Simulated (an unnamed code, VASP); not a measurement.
# WO2F2 (Pmc2_1): VASP beside the unnamed code, part 2 of 2

Wanted: the spread between two codes on one cell, functional and k mesh. The cell is taken from a series of runs on this material, whose earlier steps may have relaxed, scaled, displaced or heated it; both programs get it as it stands.

VASP 6.6.1 and the unnamed code.

So far: The structure; the unnamed code: relaxation of cell and atoms, PBEsol.

### 3. VASP: relaxation of cell and atoms, PBEsol

Level of this step: PBEsol, no spin polarisation; plane waves and PAW (W, O, F) (VASP).

The same cell, functional, mesh and smearing now go to VASP, with its own data sets.

Lines of VASP's logs that name or quote its potential files are left out.

INCAR reads:

```
SYSTEM = WO2F2
PREC = Accurate
ENCUT = 600
EDIFF = 1E-07
NELM = 120
ISMEAR = -1
SIGMA = 0.01
LREAL = .FALSE.
ALGO = Normal
GGA = PS
NBANDS = 42
LASPH = .TRUE.
LORBIT = 11
LWAVE = .FALSE.
LCHARG = .FALSE.
ISIF = 3
IBRION = 2
NSW = 80
EDIFFG = -0.005
GGA_COMPAT = .FALSE.
NELMIN = 4
EFERMI = MIDGAP
KPAR = 2
```

POSCAR reads:

```
WO2F2
1.0
    6.5142310000      0.0000000000      0.0000000000
    0.0000000000      3.8813340000      0.0000000000
    0.0000000000      0.0000000000      7.6705730000
W O F
2 4 4
Direct
    0.0000000000      0.9458735064      0.0140410306
    0.0000000000      0.0541264936      0.5140410306
    0.0000000000      0.4928719095      0.0319441260
    0.0000000000      0.0051438500      0.2837291621
    0.0000000000      0.5071280905      0.5319441260
    0.0000000000      0.9948561500      0.7837291621
    0.2805227509      0.0138578643      0.0465818851
    0.7194772491      0.0138578643      0.0465818851
    0.2805227509      0.9861421357      0.5465818851
    0.7194772491      0.9861421357      0.5465818851
```

KPOINTS reads:

```
Automatic mesh
0
Gamma
4 7 4
0 0 0
```

The projector-augmented-wave data sets are W, O and F (PBE family, release 64).

On the command line:

```sh
$ mpirun -np 2 vasp_std
```

Numbers of over 12 decimals in the logs are rounded to 6 here.

The program printed:

```text
[banner, memory and clock lines left out]
running    2 mpi-ranks, on    1 nodes
 distrk:  each k-point on    1 cores,    2 groups
 distr:  one band on    1 cores,    1 groups

 POSCAR found type information on POSCAR W O F
 POSCAR found :  3 types and      10 ions
|                                                                             |
|               ----> ADVICE to this user running VASP <----                  |
|                                                                             |
|     You enforced a specific xc type in the INCAR file but a different       |
|     [... a line on the potential file left out ...]
|     I HOPE YOU KNOW WHAT YOU ARE DOING!                                     |
|                                                                             |

 LDA part: xc-table for (Slater+PW92), standard interpolation
 POSCAR, INCAR and KPOINTS ok, starting setup
 FFT: planning ... GRIDC
 FFT: planning ... GRID_SOFT
 FFT: planning ... GRID
 WAVECAR not read
 entering main loop
       N       E                     dE             d eps       ncg     rms          rms(c)
DAV:   1     0.524253982895E+03    0.52425E+03   -0.35193E+04  3056   0.153E+03
DAV:   2    -0.513031598387E+02   -0.57556E+03   -0.55605E+03  4078   0.379E+02
DAV:   3    -0.965446299489E+02   -0.45241E+02   -0.44913E+02  3672   0.109E+02
DAV:   4    -0.971946055287E+02   -0.64998E+00   -0.64891E+00  3496   0.146E+01
DAV:   5    -0.972068636307E+02   -0.12258E-01   -0.12250E-01  3612   0.185E+00    0.786E+01
DAV:   6    -0.812650267827E+02    0.15942E+02   -0.69129E+01  3674   0.420E+01    0.230E+01
DAV:   7    -0.806438710316E+02    0.62116E+00   -0.96409E+00  3668   0.182E+01    0.221E+01
DAV:   8    -0.802358893718E+02    0.40798E+00   -0.12826E+00  3888   0.772E+00    0.542E+00
DAV:   9    -0.801710585235E+02    0.64831E-01   -0.15060E-01  3712   0.281E+00    0.974E-01
DAV:  10    -0.801700141079E+02    0.10444E-02   -0.14133E-02  3694   0.606E-01    0.647E-01
DAV:  11    -0.801694315535E+02    0.58255E-03   -0.23626E-03  3566   0.278E-01    0.472E-02
DAV:  12    -0.801694170774E+02    0.14476E-04   -0.19505E-04  3620   0.939E-02    0.500E-02
DAV:  13    -0.801694292921E+02   -0.12215E-04   -0.25849E-05  3476   0.291E-02    0.960E-03
DAV:  14    -0.801694286245E+02    0.66765E-06   -0.35209E-06  3912   0.118E-02    0.124E-02
DAV:  15    -0.801694280963E+02    0.52821E-06   -0.56528E-07  3398   0.479E-03    0.172E-03
DAV:  16    -0.801694279760E+02    0.12030E-06   -0.38171E-07  3342   0.405E-03    0.142E-03
DAV:  17    -0.801694279289E+02    0.47013E-07   -0.47362E-08  2228   0.163E-03
   1 F= -.80169428E+02 E0= -.80169428E+02  d E =-.801694E+02
[... from here on, the cycles between the ionic steps are left out ...]
   2 F= -.80162019E+02 E0= -.80162019E+02  d E =0.740843E-02
  25 F= -.80173802E+02 E0= -.80173802E+02  d E =-.340458E-04
  26 F= -.80173869E+02 E0= -.80173869E+02  d E =-.100853E-03
  27 F= -.80173838E+02 E0= -.80173838E+02  d E =-.695824E-04
  28 F= -.80173884E+02 E0= -.80173884E+02  d E =-.115324E-03
  29 F= -.80173905E+02 E0= -.80173905E+02  d E =-.214032E-04
  30 F= -.80173905E+02 E0= -.80173905E+02  d E =-.214565E-04
  31 F= -.80173905E+02 E0= -.80173905E+02  d E =-.211025E-04
  32 F= -.80173905E+02 E0= -.80173905E+02  d E =-.213276E-04
  33 F= -.80173909E+02 E0= -.80173909E+02  d E =-.437181E-05
  34 F= -.80173917E+02 E0= -.80173917E+02  d E =-.118652E-04
 curvature:  -2.34 expect dE=-0.454E-04 dE for cont linesearch -0.713E-06
 trial: gam= 0.96813 g(F)=  0.116E-04 g(S)=  0.779E-05 ort = 0.325E-05 (trialstep = 0.302E+00)
 search vector abs. value=  0.581E-04
 bond charge predicted
       N       E                     dE             d eps       ncg     rms          rms(c)
DAV:   1    -0.801739227779E+02   -0.58252E-05   -0.15450E-03  3024   0.234E-01    0.169E-02
DAV:   2    -0.801739228803E+02   -0.10240E-06   -0.38425E-05  3526   0.370E-02    0.936E-03
DAV:   3    -0.801739223401E+02    0.54019E-06   -0.91777E-07  3650   0.805E-03    0.533E-03
DAV:   4    -0.801739221619E+02    0.17824E-06   -0.30208E-07  2892   0.348E-03    0.357E-03
DAV:   5    -0.801739220835E+02    0.78388E-07   -0.11906E-07  1976   0.199E-03
  35 F= -.80173922E+02 E0= -.80173922E+02  d E =-.518358E-05
 trial-energy change:   -0.000005  1 .order   -0.000005   -0.000007   -0.000003
 step:   0.5695(harm=  0.5695)  dis= 0.00037  next Energy=   -80.173923 (dE=-0.642E-05)
 reached required accuracy - stopping structural energy minimisation
```

Parts of OUTCAR (step 3):

```text
ion  position               nearest neighbor table
   1  0.000  0.946  0.014-   3 1.76   6 1.78   7 1.86   8 1.86   4 2.08   3 2.13
   2  0.000  0.054  0.514-   5 1.76   4 1.78   9 1.86  10 1.86   6 2.08   5 2.13
   3  0.000  0.493  0.032-   1 1.76   1 2.13
   4  0.000  0.005  0.284-   2 1.78   1 2.08
   5  0.000  0.507  0.532-   2 1.76   2 2.13
   6  0.000  0.995  0.784-   1 1.78   2 2.08
   7  0.281  0.014  0.047-   1 1.86
   8  0.719  0.014  0.047-   1 1.86
   9  0.281  0.986  0.547-   2 1.86
  10  0.719  0.986  0.547-   2 1.86

  LATTYP: Found a simple orthorhombic cell.
 ALAT       =     3.8813340000
 B/A-ratio  =     1.6783484750
 C/A-ratio  =     1.9762723332

 Subroutine GETGRP returns: Found  4 space group operations
 (whereof  2 operations were pure point group operations)

The static configuration has the point symmetry C_1h.
 The point group associated with its full space group is C_2v.

 Found     36 irreducible k-points:

   k-points           NKPTS =     36   k-points in BZ     NKDIM =     36   number of bands    NBANDS=     42

   dimension x,y,z NGX =    54 NGY =   32 NGZ =   64
   dimension x,y,z NGXF=   108 NGYF=   64 NGZF=  128

   ENCUT  =  600.0 eV  44.10 Ry    6.64 a.u.  13.01  7.75 15.32*2*pi/ulx,y,z

   NELECT =      64.0000    total number of electrons

 k-points in reciprocal lattice and weights: Automatic mesh
   0.00000000  0.00000000  0.00000000       0.009
   0.25000000  0.00000000  0.00000000       0.018
   0.50000000  0.00000000  0.00000000       0.009
   0.00000000  0.14285714  0.00000000       0.018
   0.25000000  0.14285714  0.00000000       0.036
   0.50000000  0.14285714  0.00000000       0.018
   0.00000000  0.28571429  0.00000000       0.018
   0.25000000  0.28571429  0.00000000       0.036
   0.50000000  0.28571429  0.00000000       0.018
[...]
0.25000000  0.42857143  0.50000000       0.036
   0.50000000  0.42857143  0.50000000       0.018

 average (electrostatic) potential at core
       1 -49.2439       2 -49.2439       3 -77.2694       4 -77.2489       5 -77.2694
       6 -77.2489       7 -80.9870       8 -80.9870       9 -80.9870      10 -80.9870

 E-fermi :  -2.1154

 k-point     1 :       0.0000    0.0000    0.0000
  band No.  band energies     occupation
    ...
     28      -4.9236      2.00000
     29      -4.6218      2.00000
     30      -4.4938      2.00000
     31      -4.4103      2.00000
     32      -4.1325      2.00000
     33      -1.0571      0.00000
     34      -0.0470      0.00000
     35       0.0635      0.00000
     36       0.1378      0.00000
     37       1.5895      0.00000
    ...

 k-point     2 :       0.2500    0.0000    0.0000
  band No.  band energies     occupation
    ...
     28      -4.9081      2.00000
     29      -4.6258      2.00000
     30      -4.4916      2.00000
     31      -4.4089      2.00000
     32      -4.1653      2.00000
     33      -1.0559      0.00000
     34      -0.0691      0.00000
     35       0.0287      0.00000
     36       0.0883      0.00000
     37       1.5905      0.00000
    ...

 k-point     3 :       0.5000    0.0000    0.0000
  band No.  band energies     occupation
    ...
     28      -4.8890      2.00000
     29      -4.6299      2.00000
     30      -4.4891      2.00000
     31      -4.4076      2.00000
     32      -4.2000      2.00000
     33      -1.0546      0.00000
     34      -0.0938      0.00000
     35      -0.0053      0.00000
     36       0.0448      0.00000
     37       1.5914      0.00000
    ...

  Total        0.0005620     -0.0104183      0.0087119      0.0000000      0.0000000      0.0000000
  in kB        0.0045982     -0.0852380      0.0712766      0.0000000      0.0000000      0.0000000
  external PRESSURE =      -0.0031211 kB  Pullay stress =       0.0000000 kB

  energy-cutoff  :      600.00
  volume of cell :      195.83
      direct lattice vectors                 reciprocal lattice vectors
     6.593234309  0.000000000  0.000000000     0.151670630  0.000000000  0.000000000
     0.000000000  3.870083983  0.000000000     0.000000000  0.258392325  0.000000000
     0.000000000  0.000000000  7.674609703     0.000000000  0.000000000  0.130299786

 POSITION                                       TOTAL-FORCE (eV/Angst)
 -----------------------------------------------------------------------------------
      0.00000      3.67944      0.10963         0.000000      0.001699      0.000163
      0.00000      0.19064      3.94694         0.000000     -0.001699      0.000163
      0.00000      1.91331      0.24050         0.000000     -0.001473      0.004424
      0.00000      0.01601      2.17528         0.000000     -0.002456     -0.000694
      0.00000      1.95677      4.07780         0.000000      0.001473      0.004424
      0.00000      3.85408      6.01259         0.000000      0.002456     -0.000694
      1.82566      0.07038      0.36000        -0.000311     -0.001207     -0.001946
      4.76758      0.07038      0.36000         0.000311     -0.001207     -0.001946
      1.82566      3.79970      4.19731        -0.000311      0.001207     -0.001946
      4.76758      3.79970      4.19731         0.000311      0.001207     -0.001946
 -----------------------------------------------------------------------------------
    total drift:                                0.000000     -0.000000     -0.001003

  FREE ENERGIE OF THE ION-ELECTRON SYSTEM (eV)
  ---------------------------------------------------
  free  energy   TOTEN  =       -80.1739220835 eV

  energy  without entropy=      -80.1739220835  energy(sigma->0) =      -80.17392208

 reached required accuracy - stopping structural energy minimisation

 total charge
# of ion       s       p       d       tot
------------------------------------------
    1        0.722   1.099   4.247   6.068
    2        0.722   1.099   4.247   6.068
    3        1.566   3.472   0.000   5.038
    4        1.565   3.479   0.000   5.043
    5        1.566   3.472   0.000   5.038
    6        1.565   3.479   0.000   5.043
    7        1.742   4.311   0.000   6.053
    8        1.742   4.311   0.000   6.053
    9        1.742   4.311   0.000   6.053
   10        1.742   4.311   0.000   6.053
--------------------------------------------------
tot         14.673  33.342   8.494  56.509

[... 3 further parts left out ...]
```

This run has no spin polarisation, so a moment on W, if there is one, isn't seen. The data set W keeps the semicore shell frozen, which is cheaper and a little less accurate.

### 4. Side by side

Known differences besides the potentials themselves: the data sets hold 80 valence electrons in the unnamed code (on its PAW soft_1 files) and 64 in VASP; the cutoff is 420 eV in the unnamed code and 600 eV in VASP; the unnamed code makes its cores anew for this functional, VASP keeps those of its PBE data sets; the unnamed code adds a Pulay correction to the stress that steers its cell, VASP none. Total energies have different zeros and are not compared.

The two programs side by side:

```csv
quantity,unnamed code,VASP,difference
volume (Å³),203.63,195.83,+3.98 %
"edge a after relaxation, in the typed setting (Å)",6.841,6.593,+3.75 %
"edge b after relaxation, in the typed setting (Å)",3.877,3.870,+0.17 %
"edge c after relaxation, in the typed setting (Å)",7.679,7.675,+0.05 %
```

### 5. Outcome

| Property | Result |
| --- | --- |
| difference in volume (relaxation of cell and atoms, PBEsol) | 4.0 % |

In words: The difference in volume is 4.0 % (relaxation of cell and atoms, PBEsol), beyond the 1.2 % picked in this series as the mark of a large difference, as far as the stopping tolerances let one tell. The data sets hold unlike numbers of valence electrons (80 in the unnamed code and 64 in VASP), so part of the differences may come from the potentials. What causes the difference of the relaxation of cell and atoms, PBEsol pair stays open here. Such differences can come from data sets, numerical settings and the points named under the comparisons, not from the functional's error against experiment.

[Lines on the potential files, build, host, timing and source positions are cut from VASP's logs without a mark.]

[Logs are printed without paths, hosts, clocks, repeated set-up lines and the standing remarks that a program may print on its own settings, such as how far it seeks lower states.]

[Hosts, paths, dates, database ids (printed as entryN), source tags and the programs' standing remarks are cut or masked in the printed files.]

[VASP runs that did not converge can be left out without a line of their own.]
